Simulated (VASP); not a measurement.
# CSO (R3m) in VASP: single point with PBEsol+D3(BJ)

Aim: the single point of CSO with PBEsol+D3(BJ).

Program: VASP 6.6.1. These are calculated values, not measurements. Logs are shortened: lines on timing, memory, paths and dates and some standing lists are left out, and cuts for length are marked.

**1. The cell of the first run**

The structure is trigonal, space group R3m (No. 160). Conventional cell: a = 5.309 Å, b = 5.309 Å, c = 5.470 Å, α = 90.00°, β = 90.00°, γ = 120.00°. C (site symmetry 3m) has 1 O at 1.17 Å and 1 S at 1.55 Å within 1.6 Å. Within 2.1 Å of S (site symmetry 3m) lie 1 C at 1.55 Å. Within 1.6 Å of O (site symmetry 3m) lie 1 C at 1.17 Å.

**2. Single point, PBEsol+D3(BJ)**

Contents of INCAR:

```
PREC = Accurate
ENCUT = 600
EDIFF = 1E-6
ISMEAR = 0
SIGMA = 0.1
LREAL = F
LASPH = T
NELM = 120
ALGO = Normal
ISIF = 2
LWAVE = F
LCHARG = F
GGA = PS
IVDW = 12
NBANDS = 15
GGA_COMPAT = F
```

Contents of KPOINTS:

```
regular mesh
0
Gamma
  6 6 6
```

Contents of POSCAR:

```
CSO
1.0
    2.6546935764      1.5326880510      1.8234475656
   -2.6546935764      1.5326880510      1.8234475656
    0.0000000000     -3.0653761019      1.8234475656
C S O
1 1 1
Direct
    0.8002795931      0.8002795931      0.8002795931
    0.5163568268      0.5163568268      0.5163568268
    1.0135635801      1.0135635801      1.0135635801
```

Potentials or basis: VASP PAW PBE potentials, release 64 (C, S, O).

Launch:

```console
> cat potpaw_PBE.64/C/POTCAR potpaw_PBE.64/S/POTCAR potpaw_PBE.64/O/POTCAR > POTCAR
> mpirun -np 1 vasp_std > vasp.out
```

OUTCAR:

```text
PREC = Accurate
   ENCUT = 600
   EDIFF = 1E-6
   ISMEAR = 0
   LREAL = F
   LASPH = T
   NELM = 120
   ISIF = 2
   GGA = PS
   IVDW = 12
 IVDW          = 12

 ion  position               nearest neighbor table
   1  0.800  0.800  0.800-   3 1.17   2 1.55
   2  0.516  0.516  0.516-   1 1.55
   3  0.014  0.014  0.014-   1 1.17

  LATTYP: Found a trigonal (rhomboedric) cell.
 ALAT       =     3.5667200157
 COS(alpha) =    -0.1079515150

  Lattice vectors:

 A1 = (   2.6546935764,   1.5326880510,   1.8234475656)
 A2 = (  -2.6546935764,   1.5326880510,   1.8234475656)
 A3 = (   0.0000000000,  -3.0653761019,   1.8234475656)

Analysis of symmetry for initial positions (statically):
=====================================================================
 Subroutine PRICEL returns:
 Original cell was already a primitive cell.

 Routine SETGRP: Setting up the symmetry group for a
 trigonal (rhombohedral) supercell.

 Subroutine GETGRP returns: Found  6 space group operations
 (whereof  6 operations were pure point group operations)
 out of a pool of 12 trial point group operations.

The static configuration has the point symmetry C_3v.

Analysis of symmetry for dynamics (positions and initial velocities):
=====================================================================
 Subroutine PRICEL returns:
 Original cell was already a primitive cell.

 Routine SETGRP: Setting up the symmetry group for a
 trigonal (rhombohedral) supercell.

 Subroutine GETGRP returns: Found  6 space group operations
 (whereof  6 operations were pure point group operations)
 out of a pool of 12 trial point group operations.

The dynamic configuration has the point symmetry C_3v.

 Subroutine INISYM returns: Found  6 space group operations
 (whereof  6 operations are pure point group operations),
 and found     1 'primitive' translations

----------------------------------------------------------------------------------------

                                     Primitive cell

  volume of cell :      44.5156

  direct lattice vectors                    reciprocal lattice vectors
     2.654693576  1.532688051  1.823447566     0.188345655  0.108741415  0.182803904
    -2.654693576  1.532688051  1.823447566    -0.188345655  0.108741415  0.182803904
     0.000000000 -3.065376102  1.823447566     0.000000000 -0.217482829  0.182803904

  length of vectors
     3.566720016  3.566720016  3.566720016     0.284105699  0.284105699  0.284105699

[... 94 lines left out ...]
   NUPDOWN=      -1.0000    fix difference up-down
   EMIN   =  10.00;   EMAX   =-10.00  energy-range for DOS
   EFERMI =   0.00;   METHOD = LEGACY
   ISMEAR =     0;   SIGMA  =   0.10  broadening in eV -4-tet -1-fermi 0-gaus
   EFERMI_NEDOS =   21; number of points for ismear=-14 and -15
   IALGO  =     38    algorithm
   IMIX   =      4    mixing-type and parameters
     AMIX     =   0.40;   BMIX     =  1.00
     AMIX_MAG =   1.60;   BMIX_MAG =  1.00
  volume/ion in A,a.u.               =      14.84       100.14
  Fermi-wavevector in a.u.,A,eV,Ry     =   1.163976  2.199595 18.433711  1.354840
  Thomas-Fermi vector in A             =   2.300519
   LORBIT       =      0    0 simple, 1 ext, 2 COOP (PROOUT), +10 PAW based schemes
   GGA     = PS    functional components
   LHFCALC =     F    Hartree Fock is set to
   AEXX    =    0.0000 exact exchange contribution
   IVDW    =    12    specifies the selected vdW correction
   LEPSILON=     F    determine dielectric tensor
   LRPA    =     F    only Hartree local field effects (RPA)
 non-spin polarized calculation
 Gauss-broadening in eV      SIGMA  =   0.10
  energy-cutoff  :      600.00
  volume of cell :       44.52
 maximum number of plane-waves:      1513
   NGX = 15   NGY = 15   NGZ = 15

 number of electron      16.0000001 magnetization

 Free energy of the ion-electron system (eV)
  ---------------------------------------------------
  ext. energy  EPLUGINS =         0.00000000
  ---------------------------------------------------
  free energy    TOTEN  =       -20.32092460 eV

  energy without entropy =      -20.32092460  energy(sigma->0) =      -20.32092460

 E-fermi :   1.6412     XC(G=0):  -9.4508

 val. band max:        1.1959255758   @ k =   0.5000  -0.0000  -0.0000
 cond. band min:       4.9640011909   @ k =   0.0000   0.0000   0.0000
 fundamental gap:      3.7680756151
 Fermi energy:         1.6411951487

 k-point     1 :       0.0000    0.0000    0.0000
  band No.  band energies     occupation
      1     -20.7989      2.00000
      2     -12.8937      2.00000
      3      -6.2558      2.00000
      4      -3.2642      2.00000
      5      -3.2642      2.00000
      6      -2.7130      2.00000
      7       0.6580      2.00000
      8       0.6580      2.00000
      9       4.9640      0.00000
     10       4.9640      0.00000
     11       7.4549      0.00000
     12      10.5851      0.00000
     13      13.9609      0.00000
     14      13.9609      0.00000
[... 401 lines left out ...]
      2     -12.5850      2.00000
      3      -5.8110      2.00000
      4      -4.6851      2.00000
      5      -4.0368      2.00000
      6      -3.5344      2.00000
      7       0.0377      2.00000
      8       0.5969      2.00000
      9       5.9106      0.00000
     10       6.9080      0.00000
     11       8.5996      0.00000
     12      10.4120      0.00000
     13      12.8396      0.00000
     14      13.6005      0.00000
     15      14.9271      0.00000

 [... further k-points ...]

------------------------ aborting loop because EDIFF is reached ----------------------------------------

 Edisp (eV)   -0.35915

 E8    (eV) :    -0.1879

  FORCE on cell =-STRESS in cart. coord.  units (eV):
  Direction    XX          YY          ZZ          XY          YZ          ZX
  --------------------------------------------------------------------------------------
  -------------------------------------------------------------------------------------
  Total       1.32844     1.32844     1.78302    -0.00000     0.00000     0.00000
  in kB      47.81231    47.81231    64.17329    -0.00000     0.00000     0.00000
  external pressure =       53.27 kB  Pullay stress =        0.00 kB

 VOLUME and BASIS-vectors are now :
 -----------------------------------------------------------------------------
  energy-cutoff  :      600.00
  volume of cell :       44.52
      direct lattice vectors                 reciprocal lattice vectors
     2.654693576  1.532688051  1.823447566     0.188345655  0.108741415  0.182803904
    -2.654693576  1.532688051  1.823447566    -0.188345655  0.108741415  0.182803904
     0.000000000 -3.065376102  1.823447566     0.000000000 -0.217482829  0.182803904

 POSITION                                       TOTAL-FORCE (eV/Angst)
 -----------------------------------------------------------------------------------
      0.00000      0.00000      4.37780         0.000000     -0.000000     -0.994760
      0.00000      0.00000      2.82465         0.000000      0.000000      0.241465
      0.00000      0.00000      0.07420         0.000000      0.000000      0.753296
 -----------------------------------------------------------------------------------
    total drift:                               -0.000000     -0.000000     -0.000116

  FREE ENERGIE OF THE ION-ELECTRON SYSTEM (eV)
  ---------------------------------------------------
  free  energy   TOTEN  =       -20.6800705281 eV

  energy  without entropy=      -20.6800705281  energy(sigma->0) =      -20.68007053
```

OSZICAR:

```text
N       E                     dE             d eps       ncg     rms          rms(c)
DAV:   1     0.574012781977E+02    0.57401E+02   -0.78965E+03   960   0.106E+03
DAV:   2    -0.180781157779E+02   -0.75479E+02   -0.69926E+02  1296   0.197E+02
DAV:   3    -0.214471068735E+02   -0.33690E+01   -0.33558E+01  1212   0.416E+01
DAV:   4    -0.214729483607E+02   -0.25841E-01   -0.25839E-01  1212   0.427E+00
DAV:   5    -0.214733312173E+02   -0.38286E-03   -0.38285E-03  1282   0.506E-01    0.168E+01
DAV:   6    -0.204806251877E+02    0.99271E+00   -0.19986E+00  1058   0.156E+01    0.833E+00
DAV:   7    -0.203463431160E+02    0.13428E+00   -0.28105E-01  1142   0.605E+00    0.588E+00
DAV:   8    -0.203254507379E+02    0.20892E-01   -0.15071E-01  1177   0.263E+00    0.790E-01
DAV:   9    -0.203211639213E+02    0.42868E-02   -0.87083E-03  1184   0.905E-01    0.565E-01
DAV:  10    -0.203209738177E+02    0.19010E-03   -0.32317E-03  1254   0.381E-01    0.151E-01
DAV:  11    -0.203209107412E+02    0.63076E-04   -0.17232E-04  1191   0.120E-01    0.396E-02
DAV:  12    -0.203209246732E+02   -0.13932E-04   -0.31858E-05  1240   0.446E-02    0.699E-03
DAV:  13    -0.203209245972E+02    0.75994E-07   -0.14770E-06   957   0.122E-02
   1 F= -.20680071E+02 E0= -.20680071E+02  d E =-.192113E-11
```

Wall time 23 s (1 thread of Intel Xeon 8481C, shared host); peak memory 0.18 GiB.

What came out:

- Free energy: -20.6801 eV
- Pressure: 5.3 GPa
- Largest force: 0.995 eV/Å
- Band gap on the k mesh: 3.77 eV (least direct gap 3.88 eV)
- Dispersion energy per atom: -0.120 eV

Forces in eV/Å, atoms in the order of the input:
```
C    0.000  0.000 -0.995
S    0.000  0.000  0.241
O    0.000  0.000  0.753
```

Stress tensor (GPa, compression positive):
```
4.78 0.00 0.00
0.00 4.78 0.00
0.00 0.00 6.42
```

Levels at points of the mesh, in eV from the valence-band top:
| k point | band 5 | band 6 | band 7 | band 8 | band 9 | band 10 | band 11 | band 12 |
| --- | --- | --- | --- | --- | --- | --- | --- | --- |
| (0.00, 0.00, 0.00) | -4.46 | -3.91 | -0.54 | -0.54 | 3.77 | 3.77 | 6.26 | 9.39 |
| (0.50, 0.00, 0.00) | -4.55 | -4.47 | -1.47 | 0.00 | 3.88 | 5.54 | 8.75 | 9.81 |
| (0.50, 0.50, 0.00) | -4.70 | -4.38 | -0.46 | -0.43 | 3.93 | 5.17 | 6.69 | 9.04 |
| (0.50, 0.50, 0.50) | -5.61 | -5.39 | -1.77 | -1.77 | 5.98 | 5.98 | 6.86 | 10.79 |

Caveat: the cell stands under pressure; the PAW data sets were made with another functional, which shifts forces and pressure a little.
